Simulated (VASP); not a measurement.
## A VASP study of CdW (vdW-DF-cx): structure first, properties next

What structure does CdW take at this level, and what are its properties? The steps: full relaxation (vdW-DF-cx), second relaxation, single point with fields (vdW-DF-cx), bands along the symmetry lines (vdW-DF-cx), total and projected DOS (vdW-DF-cx), bands along the symmetry lines (vdW-DF-cx + SOC) and core levels (vdW-DF-cx). The cell is invented: it takes the structure of a Materials Project entry for MgZr (space group 221 there), with all of its atoms replaced by other elements, volume scaled by an estimate. It may not be a known or stable phase. Left out of this account: 1 further run (elastic: elastic constants of a metal on too coarse a mesh).

Main program and level: VASP 6.6.1; vdW-DF-cx; plane waves and PAW (W, Cd), in the first sound run; inputs show where later runs differ.

## Step 1: The structure

Before any relaxation, the start is as follows. The structure is cubic, space group Pm-3m (No. 221). Conventional cell: a = 3.310 Å, b = 3.310 Å, c = 3.310 Å, α = 90.00°, β = 90.00°, γ = 90.00°. Nearest to W lie 8 Cd at 2.87 Å. Nearest to Cd lie 8 W at 2.87 Å. It derives from MgZr. it takes the structure of a Materials Project entry for MgZr (space group 221 there), with all of its atoms replaced by other elements, volume scaled by an estimate. Farther neighbours are not listed.

## Step 2: Full relaxation (vdW-DF-cx)

The start need not lie at this functional's minimum. ISIF = 3 frees volume, shape and positions, and EDIFFG sets the threshold on forces and stress at which the search stops. vdW-DF-cx takes its exchange from the same plasmon model as its correlation. LUSE_VDW switches on a nonlocal correlation term for dispersion.

The input, INCAR:

```
SYSTEM = CdW
PREC = Accurate
ENCUT = 400
EDIFF = 1E-06
NELM = 100
ISMEAR = 1
SIGMA = 0.2
LREAL = .FALSE.
ALGO = Normal
GGA = CX
AGGAC = 0
LUSE_VDW = .TRUE.
LASPH = .TRUE.
LORBIT = 11
LWAVE = .FALSE.
LCHARG = .FALSE.
IBRION = 2
NSW = 60
ISIF = 3
EDIFFG = -0.01
```

The input, POSCAR:

```
CdW
1.0
    3.3099020000      0.0000000000      0.0000000000
    0.0000000000      3.3099020000      0.0000000000
    0.0000000000      0.0000000000      3.3099020000
W Cd
1 1
Direct
    0.5000000000      0.5000000000      0.5000000000
    0.0000000000      0.0000000000      0.0000000000
```

The input, KPOINTS:

```
Automatic mesh
0
Gamma
6 6 6
0 0 0
```

Potentials, in the order of the species: W and Cd (PBE family, release 64).

On the command line:

```console
> mpirun -np 1 vasp_std
```

What it wrote:

```text
[banner, memory and clock lines left out]
running    1 mpi-ranks, on    1 nodes
 distrk:  each k-point on    1 cores,    1 groups
 distr:  one band on    1 cores,    1 groups

 POSCAR found type information on POSCAR W Cd
 POSCAR found :  2 types and       2 ions
|                                                                             |
|               ----> ADVICE to this user running VASP <----                  |
|                                                                             |
|     You have switched on vdW-DFT.                                           |
|     This routine was written and supplied by Jiri Klimes. We recommend      |
|     that you carefully read and cite the following publications:            |
|       J. Klimes, D.R. Bowler, A. Michelides                                 |
|          J. Phys.: Cond Matt. 22 022201 (2010)                              |
|       J. Klimes, D.R. Bowler, A. Michelides                                 |
|          Phys. Rev. B. 83, 195131 (2011)                                    |
|     and references therein.                                                 |
|                                                                             |

|                                                                             |
|               ----> ADVICE to this user running VASP <----                  |
|                                                                             |
|     You enforced a specific xc type in the INCAR file but a different       |
|     [... a line on the potential file left out ...]
|     I HOPE YOU KNOW WHAT YOU ARE DOING!                                     |
|                                                                             |

 LDA part: xc-table for (Slater+PW92), standard interpolation
 POSCAR, INCAR and KPOINTS ok, starting setup
 FFT: planning ... GRIDC
 FFT: planning ... GRID_SOFT
 FFT: planning ... GRID
 WAVECAR not read
 entering main loop
       N       E                     dE             d eps       ncg     rms          rms(c)
DAV:   1     0.879007052346E+02    0.87901E+02   -0.80506E+03   528   0.106E+03
DAV:   2    -0.431111841047E+01   -0.92212E+02   -0.88529E+02   625   0.296E+02
DAV:   3    -0.741435680330E+01   -0.31032E+01   -0.30679E+01   623   0.543E+01
DAV:   4    -0.743508619684E+01   -0.20729E-01   -0.20718E-01   595   0.387E+00
DAV:   5    -0.743523149152E+01   -0.14529E-03   -0.14529E-03   615   0.268E-01    0.143E+01
DAV:   6    -0.671655734625E+01    0.71867E+00   -0.13232E+00   599   0.126E+01    0.688E+00
DAV:   7    -0.660470523210E+01    0.11185E+00   -0.37733E-01   629   0.556E+00    0.187E+00
DAV:   8    -0.659660059437E+01    0.81046E-02   -0.20991E-02   540   0.160E+00    0.197E-01
DAV:   9    -0.659642227692E+01    0.17832E-03   -0.56134E-04   610   0.213E-01    0.623E-02
DAV:  10    -0.659644128642E+01   -0.19009E-04   -0.68274E-05   609   0.592E-02    0.346E-02
DAV:  11    -0.659644811985E+01   -0.68334E-05   -0.17263E-05   535   0.401E-02    0.596E-03
DAV:  12    -0.659644818938E+01   -0.69532E-07   -0.44165E-07   320   0.887E-03
   1 F= -.65964482E+01 E0= -.65933694E+01  d E =-.659645E+01
 curvature:   0.00 expect dE= 0.000E+00 dE for cont linesearch  0.000E+00
 trial: gam= 0.00000 g(F)=  0.000E+00 g(S)=  0.422E+00 ort = 0.000E+00 (trialstep = 0.100E+01)
 search vector abs. value=  0.422E+00
 bond charge predicted
       N       E                     dE             d eps       ncg     rms          rms(c)
DAV:   1    -0.125158637949E+02   -0.59194E+01   -0.10641E+02   520   0.139E+02    0.207E+01
DAV:   2    -0.689418896865E+01    0.56217E+01   -0.24538E+01   565   0.986E+01    0.920E+00
DAV:   3    -0.645525076589E+01    0.43894E+00   -0.17936E+00   545   0.182E+01    0.208E+00
DAV:   4    -0.638423703704E+01    0.71014E-01   -0.17445E-01   588   0.315E+00    0.133E+00
DAV:   5    -0.637511861906E+01    0.91184E-02   -0.11679E-02   555   0.154E+00    0.581E-01
DAV:   6    -0.637478452670E+01    0.33409E-03   -0.53513E-03   530   0.682E-01    0.133E-01
DAV:   7    -0.637489658745E+01   -0.11206E-03   -0.10008E-04   575   0.996E-02    0.752E-02
DAV:   8    -0.637492987839E+01   -0.33291E-04   -0.20076E-05   540   0.361E-02    0.694E-03
DAV:   9    -0.637492991557E+01   -0.37185E-07   -0.41801E-07   305   0.837E-03
   2 F= -.63749299E+01 E0= -.63716412E+01  d E =0.221518E+00
[...]
3 F= -.66773278E+01 E0= -.66739985E+01  d E =-.808796E-01
 curvature:  -0.15 expect dE=-0.832E-04 dE for cont linesearch -0.832E-04
 ZBRENT: interpolating
 opt :   0.3649  next Energy=    -6.677404 (dE=-0.810E-01)
 bond charge predicted
       N       E                     dE             d eps       ncg     rms          rms(c)
DAV:   1    -0.667796451921E+01   -0.63683E-03   -0.10728E-02   520   0.148E+00    0.179E-01
DAV:   2    -0.667746778578E+01    0.49673E-03   -0.14984E-03   535   0.676E-01    0.867E-02
DAV:   3    -0.667743284357E+01    0.34942E-04   -0.66731E-05   545   0.844E-02    0.464E-02
DAV:   4    -0.667742720658E+01    0.56370E-05   -0.11219E-05   593   0.238E-02    0.152E-02
DAV:   5    -0.667742733676E+01   -0.13018E-06   -0.14918E-06   288   0.158E-02
   4 F= -.66774273E+01 E0= -.66740942E+01  d E =-.809791E-01
 curvature:  -0.14 expect dE=-0.842E-06 dE for cont linesearch -0.842E-06
 trial: gam=-0.00379 g(F)=  0.131E-69 g(S)=  0.609E-05 ort = 0.160E-02 (trialstep = 0.873E+00)
 search vector abs. value=  0.188E-09
 reached required accuracy - stopping structural energy minimisation
```

Run time: 63 s. Hardware: 1 MPI rank of Intel Xeon Platinum 8375C at 2.90GHz (Ice Lake), shared host; peak memory 0.27 GiB.

The logs omit lines about the potential files and the build; timing stands in the text.

From OUTCAR (step 2):

```text
ion  position               nearest neighbor table
   1  0.500  0.500  0.500-   2 2.87   2 2.87   2 2.87   2 2.87   2 2.87   2 2.87   2 2.87   2 2.87

  LATTYP: Found a simple cubic cell.
 ALAT       =     3.3099020000

 Subroutine GETGRP returns: Found 48 space group operations
 (whereof 48 operations were pure point group operations)

The static configuration has the point symmetry O_h .

 Found     20 irreducible k-points:

   k-points           NKPTS =     20   k-points in BZ     NKDIM =     20   number of bands    NBANDS=     13

   dimension x,y,z NGX =    24 NGY =   24 NGZ =   24
   dimension x,y,z NGXF=    48 NGYF=   48 NGZF=   48

   ENCUT  =  400.0 eV  29.40 Ry    5.42 a.u.   5.40  5.40  5.40*2*pi/ulx,y,z

   NELECT =      18.0000    total number of electrons

 k-points in reciprocal lattice and weights: Automatic mesh
   0.00000000  0.00000000  0.00000000       0.005
   0.16666667  0.00000000  0.00000000       0.028
   0.33333333  0.00000000  0.00000000       0.028
   0.50000000  0.00000000  0.00000000       0.014
   0.16666667  0.16666667  0.00000000       0.056
   0.33333333  0.16666667  0.00000000       0.111
   0.50000000  0.16666667  0.00000000       0.056
   0.33333333  0.33333333  0.00000000       0.056
   0.50000000  0.33333333  0.00000000       0.056
[...]
0.50000000  0.50000000  0.33333333       0.028
   0.50000000  0.50000000  0.50000000       0.005

 average (electrostatic) potential at core
       1 -40.2541       2 -36.5924

 E-fermi :   5.2965

 k-point     1 :       0.0000    0.0000    0.0000
  band No.  band energies     occupation
    ...
      4      -3.3076      2.00000
      5      -3.3076      2.00000
      6      -3.3076      2.00000
      7       3.5941      2.00000
      8       3.5941      2.00000
      9       7.1729     -0.00000
     10       7.1729     -0.00000
     11       7.1729     -0.00000
     12      11.3363      0.00000
     13      11.3363      0.00000

 k-point     2 :       0.1667    0.0000    0.0000
  band No.  band energies     occupation
    ...
      4      -3.3456      2.00000
      5      -3.3456      2.00000
      6      -3.2751      2.00000
      7       3.4956      2.00000
      8       3.6261      2.00000
      9       6.2527     -0.00000
     10       6.2527     -0.00000
     11       7.0973     -0.00000
     12       9.5412      0.00000
     13      12.8278      0.00000

 k-point     3 :       0.3333    0.0000    0.0000
  band No.  band energies     occupation
    ...
      6      -2.2248      2.00000
      7       2.6871      2.00000
      8       3.2877      2.00000
      9       5.0902      2.05616
     10       5.0902      2.05616
     11       6.9454     -0.00000
     12       8.2344     -0.00000
     13      15.7020      0.00000

Total vdW correction in eV:      3.0771797

  Total       -0.0091770     -0.0091770     -0.0091770     -0.0000000      0.0000000      0.0000000
  in kB       -0.4324712     -0.4324712     -0.4324712     -0.0000000      0.0000000      0.0000000
  external PRESSURE =      -0.4324712 kB  Pullay stress =       0.0000000 kB

  energy-cutoff  :      400.00
  volume of cell :       34.00
      direct lattice vectors                 reciprocal lattice vectors
     3.239550728  0.000000000 -0.000000000     0.308684779  0.000000000  0.000000000
     0.000000000  3.239550728  0.000000000     0.000000000  0.308684779  0.000000000
    -0.000000000  0.000000000  3.239550728     0.000000000  0.000000000  0.308684779

 POSITION                                       TOTAL-FORCE (eV/Angst)
 -----------------------------------------------------------------------------------
      1.61978      1.61978      1.61978        -0.000000      0.000000      0.000000
      0.00000      0.00000      0.00000         0.000000      0.000000      0.000000
 -----------------------------------------------------------------------------------
    total drift:                                0.000000      0.000000      0.000000

  FREE ENERGIE OF THE ION-ELECTRON SYSTEM (eV)
  ---------------------------------------------------
  free  energy   TOTEN  =        -6.6774273368 eV

  energy  without entropy=       -6.6674280496  energy(sigma->0) =       -6.67409424

Total vdW correction in eV:      3.0771674

 reached required accuracy - stopping structural energy minimisation

 total charge
# of ion       s       p       d       tot
------------------------------------------
    1        0.521   0.477   4.028   5.026
    2        0.577   0.575   9.431  10.583
--------------------------------------------------
tot          1.098   1.052  13.458  15.608

[... 3 further parts left out ...]
```

CONTCAR:

```
CdW
   1.00000000000000
     3.2395507282000979    0.0000000000000000   -0.0000000000000000
     0.0000000000000000    3.2395507282000979    0.0000000000000000
    -0.0000000000000000    0.0000000000000000    3.2395507282000979
  W               Cd
     1     1
Direct
     0.5000000000000000    0.5000000000000000    0.5000000000000000
     0.0000000000000000    0.0000000000000000    0.0000000000000000
```

The k-mesh is coarse for a metal. The PAW data sets were made with PBE, which is usual practice but a small mismatch for other functionals. The data set W keeps the semicore shell frozen, which is cheaper and a little less accurate. The run keeps the 48 symmetry operations of its start, so it cannot find a distortion of lower symmetry.

Relaxation path:

```tsv
step	energy less that of the first step (eV)	largest force (eV/Å)	pressure (GPa)	volume (Å³)
1	0.0000	0.0000	-10.67	36.26
2	0.2215	0.0000	29.36	30.29
3	-0.0809	0.0000	-0.41	34.06
4	-0.0810	0.0000	-0.04	34.00
```

```tsv
conventional cell, symmetrised	before	after	change
a (Å)	3.310	3.240	-2.1 %
b (Å)	3.310	3.240	-2.1 %
c (Å)	3.310	3.240	-2.1 %
volume (Å³/atom)	18.13	17.00	-6.2 %
```

Final coordinates:

```xyz
2
Lattice="3.2396 0.0000 0.0000 0.0000 3.2396 0.0000 0.0000 0.0000 3.2396" Properties=species:S:1:pos:R:3 pbc="T T T"
W     1.6198    1.6198    1.6198
Cd    0.0000    0.0000    0.0000
```

This step gave:

```
electrons                       : 18
bands                           : 13
irreducible k-points            : 20
symmetry operations             : 48
free energy (TOTEN)             : -6.677 eV
energy at zero smearing         : -6.674 eV
Fermi energy                    : 5.296 eV
pressure                        : -0.04325 GPa
metallic                        : yes
SCF cycles over all ionic steps : 35
```

It ends with forces that vanish by symmetry and a pressure of -0.04 GPa.

(Continued in part 2 of 3.)

[Lines on the potential files, build, host, timing and source positions are cut from VASP's logs without a mark.]

[Logs are printed without paths, hosts, clocks, repeated set-up lines and the standing remarks that a program may print on its own settings, such as how far it seeks lower states.]

[Hosts, paths, dates, database ids (printed as entryN), source tags and the programs' standing remarks are cut or masked in the printed files.]

[A measured line is paired with the nearest computed mode of its activity, which favours agreement.]

[In band tables of VASP the shares of atoms and orbitals are scaled to a sum of 1 inside the atoms' spheres.]
